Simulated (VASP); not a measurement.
# TaAgO3 (R3c) in VASP: single point with r2SCAN

Aim: the single point of TaAgO3 with r2SCAN.

All numbers are computed with VASP 6.6.1; they aren't measurements. Logs are shortened: lines on timing, memory, paths and dates and some standing lists are left out, and cuts for length are marked.

### 1 The cell of the first run

Symmetry: R3c, No. 161, trigonal system. Conventional cell: a = 5.522 Å, b = 5.522 Å, c = 13.764 Å, α = 90.00°, β = 90.00°, γ = 120.00°. Within 2.6 Å of Ta (site symmetry 3) lie 6 O at 1.98 to 2.00 Å. Ag (site symmetry 3) has 12 O at 2.44 to 3.08 Å within 3.2 Å. O (site symmetry 1) has 2 Ta at 1.98 to 2.00 Å and 1 Ag at 2.44 Å within 2.6 Å.

### 2 Single point, r2SCAN

Input file POSCAR:

```
TaAgO3
1.0
    2.7608654024      1.5939863833      4.5879063870
   -2.7608654024      1.5939863833      4.5879063870
    0.0000000000     -3.1879727666      4.5879063870
Ta Ag O
2 2 6
Direct
   -0.0007229260     -0.0007229260     -0.0007229260
    0.4992770740      0.4992770740      0.4992770740
    0.2499673625      0.2499673625      0.2499673625
    0.7499673625      0.7499673625      0.7499673625
    0.8087636393      0.6928641843      0.2513277398
    0.2513277398      0.8087636393      0.6928641843
    0.6928641843      0.2513277398      0.8087636393
    0.7513277398      0.1928641843      0.3087636393
    0.1928641843      0.3087636393      0.7513277398
    0.3087636393      0.7513277398      0.1928641843
```

Input file INCAR.step1:

```
SYSTEM = TaAgO3
PREC     = Accurate       ! precision mode
ENCUT    = 520            ! plane-wave cutoff, eV
ISMEAR   = 0              ! smearing method
SIGMA    = 0.02           ! smearing width, eV
LREAL    = .FALSE.        ! projectors in reciprocal space
LASPH    = .TRUE.         ! aspherical terms in the spheres
NELM     = 100            ! most SCF steps
NBANDS   = 51             ! bands
GGA      = PE             ! functional
ALGO     = Normal         ! electronic algorithm
EDIFF    = 1E-4           ! SCF threshold, eV
LWAVE    = .TRUE.         ! write WAVECAR
LCHARG   = .FALSE.        ! write CHGCAR
```

Input file INCAR.step2:

```
SYSTEM = TaAgO3
PREC     = Accurate       ! precision mode
ENCUT    = 520            ! plane-wave cutoff, eV
EDIFF    = 1E-6           ! SCF threshold, eV
ISMEAR   = 0              ! smearing method
SIGMA    = 0.02           ! smearing width, eV
LREAL    = .FALSE.        ! projectors in reciprocal space
LASPH    = .TRUE.         ! aspherical terms in the spheres
NELM     = 100            ! most SCF steps
ALGO     = Normal         ! electronic algorithm
ISIF     = 2              ! what is computed and relaxed
LWAVE    = .FALSE.        ! write WAVECAR
LCHARG   = .TRUE.         ! write CHGCAR
METAGGA  = R2SCAN         ! meta-GGA
LMIXTAU  = .TRUE.       
LELF     = .TRUE.         ! ELF
LVHAR    = .TRUE.       
NBANDS   = 51             ! bands
ISTART   = 1
```

Input file KPOINTS:

```
regular mesh
0
G
  6 6 6
  0 0 0
```

Potentials or basis: VASP PAW PBE potentials, release 64 (Ta_pv, Ag, O).

Launch:

```sh
> cat potpaw_PBE.64/Ta_pv/POTCAR potpaw_PBE.64/Ag/POTCAR potpaw_PBE.64/O/POTCAR > POTCAR
> cp INCAR.step1 INCAR
> mpirun -np 1 vasp_std > vasp.out
> cp INCAR.step2 INCAR
> mpirun -np 1 vasp_std > vasp.out
```

OUTCAR:

```text
SYSTEM = TaAgO3
   PREC = Accurate
   ENCUT = 520
   EDIFF = 1E-6
   ISMEAR = 0
   LREAL = .FALSE.
   LASPH = .TRUE.
   NELM = 100
   ISIF = 2
   METAGGA = R2SCAN
   ISTART = 1

 ion  position               nearest neighbor table
   1  0.999  0.999  0.999-   7 1.98   6 1.98   5 1.98  10 2.00   8 2.00   9 2.00   3 3.38   3 3.38
                             3 3.38   4 3.39   4 3.39   4 3.39   4 3.43   3 3.45
   2  0.499  0.499  0.499-   8 1.98  10 1.98   9 1.98   6 2.00   7 2.00   5 2.00   4 3.38   4 3.38
                             4 3.38   3 3.39   3 3.39   3 3.39   3 3.43   4 3.45
   3  0.250  0.250  0.250-   5 2.44   6 2.44   7 2.44   1 3.38   1 3.38   1 3.38   2 3.39   2 3.39
                             2 3.39   2 3.43   1 3.45
   4  0.750  0.750  0.750-   9 2.44  10 2.44   8 2.44   2 3.38   2 3.38   2 3.38   1 3.39   1 3.39
                             1 3.39   1 3.43   2 3.45
   5  0.809  0.693  0.251-   1 1.98   2 2.00   3 2.44
   6  0.251  0.809  0.693-   1 1.98   2 2.00   3 2.44
   7  0.693  0.251  0.809-   1 1.98   2 2.00   3 2.44
   8  0.751  0.193  0.309-   2 1.98   1 2.00   4 2.44
   9  0.193  0.309  0.751-   2 1.98   1 2.00   4 2.44
  10  0.309  0.751  0.193-   2 1.98   1 2.00   4 2.44

  LATTYP: Found a trigonal (rhomboedric) cell.
 ALAT       =     5.5867750426
 COS(alpha) =     0.5115747631

  Lattice vectors:

 A1 = (   2.7608654024,   1.5939863833,   4.5879063870)
 A2 = (  -2.7608654024,   1.5939863833,   4.5879063870)
 A3 = (   0.0000000000,  -3.1879727666,   4.5879063870)

Analysis of symmetry for initial positions (statically):
=====================================================================
 Subroutine PRICEL returns:
 Original cell was already a primitive cell.

 Routine SETGRP: Setting up the symmetry group for a
 trigonal (rhombohedral) supercell.

 Subroutine GETGRP returns: Found  6 space group operations
 (whereof  3 operations were pure point group operations)
 out of a pool of 12 trial point group operations.

The static configuration has the point symmetry C_3 .
 The point group associated with its full space group is C_3v.

Analysis of symmetry for dynamics (positions and initial velocities):
=====================================================================
 Subroutine PRICEL returns:
 Original cell was already a primitive cell.

 Routine SETGRP: Setting up the symmetry group for a
 trigonal (rhombohedral) supercell.

 Subroutine GETGRP returns: Found  6 space group operations
 (whereof  3 operations were pure point group operations)
 out of a pool of 12 trial point group operations.

The dynamic configuration has the point symmetry C_3 .
 The point group associated with its full space group is C_3v.

 Subroutine INISYM returns: Found  6 space group operations
 (whereof  3 operations are pure point group operations),
 and found     1 'primitive' translations

----------------------------------------------------------------------------------------

                                     Primitive cell

  volume of cell :     121.1423

  direct lattice vectors                    reciprocal lattice vectors
     2.760865402  1.593986383  4.587906387     0.181102635  0.104559655  0.072654781
    -2.760865402  1.593986383  4.587906387    -0.181102635  0.104559655  0.072654781
     0.000000000 -3.187972767  4.587906387     0.000000000 -0.209119310  0.072654781

  length of vectors
     5.586775043  5.586775043  5.586775043     0.221381127  0.221381127  0.221381127

  position of ions in fractional coordinates (direct lattice)
     0.999277074  0.999277074  0.999277074
     0.499277074  0.499277074  0.499277074
     0.249967363  0.249967363  0.249967363
     0.749967363  0.749967363  0.749967363
     0.808763639  0.692864184  0.251327740
     0.251327740  0.808763639  0.692864184
     0.692864184  0.251327740  0.808763639
     0.751327740  0.192864184  0.308763639
     0.192864184  0.308763639  0.751327740
     0.308763639  0.751327740  0.192864184

  ion indices of the primitive-cell ions
   primitive index   ion index
                 1           1
                 2           2
                 3           3
                 4           4
                 5           5
                 6           6
                 7           7
                 8           8
                 9           9
                10          10

----------------------------------------------------------------------------------------

 KPOINTS: regular mesh

Automatic generation of k-mesh.
 Grid dimensions read from file:
 generate k-points for:    6    6    6

 Generating k-lattice:

  Cartesian coordinates                     Fractional coordinates (reciprocal lattice)
     0.030183773  0.017426609  0.012109130     0.166666667 -0.000000000  0.000000000
    -0.030183773  0.017426609  0.012109130    -0.000000000  0.166666667  0.000000000
     0.000000000 -0.034853218  0.012109130     0.000000000  0.000000000  0.166666667

  Length of vectors
     0.036896854  0.036896854  0.036896854

  Shift w.r.t. Gamma in fractional coordinates (k-lattice)
     0.000000000  0.000000000  0.000000000

 Subroutine IBZKPT returns following result:
 ===========================================

 Found     32 irreducible k-points:

 Following reciprocal coordinates:
            Coordinates               Weight
  0.000000  0.000000  0.000000      1.000000
  0.166667  0.000000 -0.000000      6.000000
  0.333333  0.000000  0.000000      6.000000
  0.500000  0.000000  0.000000      3.000000
  0.166667  0.166667  0.000000      6.000000
  0.333333  0.166667  0.000000     12.000000
[... 16 lines left out ...]
  0.500000  0.500000  0.166667      6.000000
 -0.333333  0.500000  0.166667     12.000000
 [... further k-points ...]
   k-points           NKPTS =     32   k-points in BZ     NKDIM =     32   number of bands    NBANDS=     51
   number of dos      NEDOS =    301   number of ions     NIONS =     10
   total plane-waves  NPLWV =  74088
   dimension x,y,z NGX =    42 NGY =   42 NGZ =   42
   dimension x,y,z NGXF=    84 NGYF=   84 NGZF=   84
   ions per type =               2   2   6
   NGX,Y,Z   is equivalent  to a cutoff of  12.50, 12.50, 12.50 a.u.
   NGXF,Y,Z  is equivalent  to a cutoff of  25.00, 25.00, 25.00 a.u.
 SYSTEM =  TaAgO3
   PREC   = accura    normal or accurate (medium, high low for compatibility)
   ISTART =      1    job   : 0-new  1-cont  2-samecut
   ICHARG =      0    charge: 1-file 2-atom 10-const
   ISPIN  =      1    spin polarized calculation?
   LNONCOLLINEAR =      F non collinear calculations
   LSORBIT =      F    spin-orbit coupling
   LASPH  =      T    aspherical Exc in radial PAW
   ENCUT  =  520.0 eV  38.22 Ry    6.18 a.u.  10.39 10.39 10.39*2*pi/ulx,y,z
   NELM   =    100;   NELMIN=  2; NELMDL=  0     # of ELM steps
   EDIFF  = 0.1E-05   stopping-criterion for ELM
   LREAL  =      F    real-space projection
[... 7 lines left out ...]
   TEBEG  =    0.0;   TEEND  =   0.0 temperature during run
   PSTRESS=    0.0 pullay stress
   NELECT =      80.0000    total number of electrons
   NUPDOWN=      -1.0000    fix difference up-down
   EMIN   =  10.00;   EMAX   =-10.00  energy-range for DOS
   EFERMI =   0.00;   METHOD = LEGACY
   ISMEAR =     0;   SIGMA  =   0.02  broadening in eV -4-tet -1-fermi 0-gaus
   EFERMI_NEDOS =   21; number of points for ismear=-14 and -15
   IALGO  =     38    algorithm
   IMIX   =      4    mixing-type and parameters
     AMIX     =   0.40;   BMIX     =  1.00
     AMIX_MAG =   1.60;   BMIX_MAG =  1.00
  volume/ion in A,a.u.               =      12.11        81.75
  Fermi-wavevector in a.u.,A,eV,Ry     =   1.425628  2.694047 27.652696  2.032416
  Thomas-Fermi vector in A             =   2.545992
   LORBIT       =      0    0 simple, 1 ext, 2 COOP (PROOUT), +10 PAW based schemes
   METAGGA = R2SCAN    functional components
   LHFCALC =     F    Hartree Fock is set to
   AEXX    =    0.0000 exact exchange contribution
   IVDW    =     0    specifies the selected vdW correction
   LEPSILON=     F    determine dielectric tensor
   LRPA    =     F    only Hartree local field effects (RPA)
 non-spin polarized calculation
 Gauss-broadening in eV      SIGMA  =   0.02
  energy-cutoff  :      520.00
  volume of cell :      121.14
 maximum number of plane-waves:      3284
 NGX is ok and might be reduce to    42
   NGX = 21   NGY = 21   NGZ = 21

 number of electron      80.0000004 magnetization

 Free energy of the ion-electron system (eV)
  ---------------------------------------------------
  ext. energy  EPLUGINS =         0.00000000
  ---------------------------------------------------
  free energy    TOTEN  =      -198.02083867 eV

  energy without entropy =     -198.02083867  energy(sigma->0) =     -198.02083867

 E-fermi :   3.9287     XC(G=0): -12.2916

 val. band max:        3.7322099047   @ k =  -0.3333   0.1667   0.1667
 cond. band min:       5.9983068779   @ k =   0.5000   0.5000   0.0000
 fundamental gap:      2.2660969732
 Fermi energy:         3.9286979892

 k-point     1 :       0.0000    0.0000    0.0000
  band No.  band energies     occupation
      1     -32.2803      2.00000
      2     -32.2803      2.00000
      3     -32.2693      2.00000
      4     -32.1779      2.00000
      5     -32.1779      2.00000
      6     -32.1642      2.00000
[... 43 lines left out ...]
     50      10.9807      0.00000
     51      14.1963      0.00000

 k-point     2 :       0.1667    0.0000   -0.0000
  band No.  band energies     occupation
      1     -32.2737      2.00000
      2     -32.2736      2.00000
      3     -32.2624      2.00000
      4     -32.1851      2.00000
      5     -32.1849      2.00000
      6     -32.1714      2.00000
[... 43 lines left out ...]
     50      11.1513      0.00000
     51      14.3874      0.00000

 k-point     3 :       0.3333    0.0000    0.0000
  band No.  band energies     occupation
      1     -32.2555      2.00000
      2     -32.2551      2.00000
      3     -32.2434      2.00000
      4     -32.2045      2.00000
      5     -32.2039      2.00000
      6     -32.1909      2.00000
[... 1123 lines left out ...]
     50      11.5678      0.00000
     51      11.9466      0.00000

 k-point    24 :      -0.3333    0.5000    0.1667
  band No.  band energies     occupation
      1     -32.2845      2.00000
      2     -32.2825      2.00000
      3     -32.2531      2.00000
      4     -32.1983      2.00000
      5     -32.1678      2.00000
      6     -32.1664      2.00000
[... 43 lines left out ...]
     50      11.5219      0.00000
     51      11.6465      0.00000

 [... further k-points ...]
[... 5 lines left out ...]
  --------------------------------------------------------------------------------------
  -------------------------------------------------------------------------------------
  Total        0.7424545      0.7424545      0.7525444      0.0000000      0.0000000      0.0000000
  in kB        9.8193961      9.8193961      9.9528408      0.0000000      0.0000000      0.0000000
  external PRESSURE =       9.8638777 kB  Pullay stress =       0.0000000 kB

 VOLUME and BASIS-vectors are now :
 -----------------------------------------------------------------------------
  energy-cutoff  :      520.00
  volume of cell :      121.14
      direct lattice vectors                 reciprocal lattice vectors
     2.760865402  1.593986383  4.587906387     0.181102635  0.104559655  0.072654781
    -2.760865402  1.593986383  4.587906387    -0.181102635  0.104559655  0.072654781
     0.000000000 -3.187972767  4.587906387     0.000000000 -0.209119310  0.072654781

 POSITION                                       TOTAL-FORCE (eV/Angst)
 -----------------------------------------------------------------------------------
      0.00000      0.00000     13.75377        -0.000000     -0.000000      0.017861
      0.00000      0.00000      6.87191        -0.000000     -0.000000      0.017861
      0.00000      0.00000      3.44048        -0.000000     -0.000000     -0.000235
      0.00000      0.00000     10.32234        -0.000000     -0.000000     -0.000235
      0.31998      1.59235      8.04240         0.029054     -0.009317     -0.005875
     -1.53901     -0.51906      8.04240        -0.006458      0.029820     -0.005875
      1.21902     -1.07329      8.04240        -0.022595     -0.020503     -0.005875
      1.54184      0.52070      5.74844         0.022595     -0.020503     -0.005875
     -0.31998     -1.59562      5.74844        -0.029054     -0.009317     -0.005875
     -1.22186      1.07493      5.74844         0.006458      0.029820     -0.005875
 -----------------------------------------------------------------------------------
    total drift:                                0.000000      0.000000     -0.001218

  FREE ENERGIE OF THE ION-ELECTRON SYSTEM (eV)
  ---------------------------------------------------
  free  energy   TOTEN  =      -198.0208386722 eV

  energy  without entropy=     -198.0208386722  energy(sigma->0) =     -198.02083867
```

It took 8.7 min on 1 thread of AMD EPYC 9R45 (Zen 5), shared host; peak memory 0.36 GiB.

What came out:

```
Free energy            : -198.0208 eV
Pressure               : 1.0 GPa
Largest force          : 0.031 eV/Å
Band gap on the k mesh : 2.27 eV (least direct gap 2.35 eV)
```

Forces in eV/Å, atoms in the order of the input:
```
Ta   0.000  0.000  0.018
Ta   0.000  0.000  0.018
Ag   0.000  0.000  0.000
Ag   0.000  0.000  0.000
O    0.029 -0.009 -0.006
O   -0.006  0.030 -0.006
O   -0.023 -0.021 -0.006
O    0.023 -0.021 -0.006
O   -0.029 -0.009 -0.006
O    0.006  0.030 -0.006
```

Levels at points of the mesh, in eV from the valence-band top:
```
           k point  band 38  band 39  band 40  band 41  band 42  band 43
(0.00, 0.00, 0.00)    -0.57    -0.21    -0.21     2.44     2.46     2.46
(0.50, 0.00, 0.00)    -0.29    -0.06    -0.06     3.92     3.92     4.39
(0.50, 0.50, 0.00)    -0.20    -0.09    -0.08     2.27     4.29     4.58
(0.50, 0.50, 0.50)    -0.27    -0.27    -0.27     3.91     3.91     4.58
```

Caveat: the PAW data sets were made with another functional, which shifts forces and pressure a little; spin-orbit coupling is left out, which moves the levels of the heavy elements. A k mesh can miss the band edges.
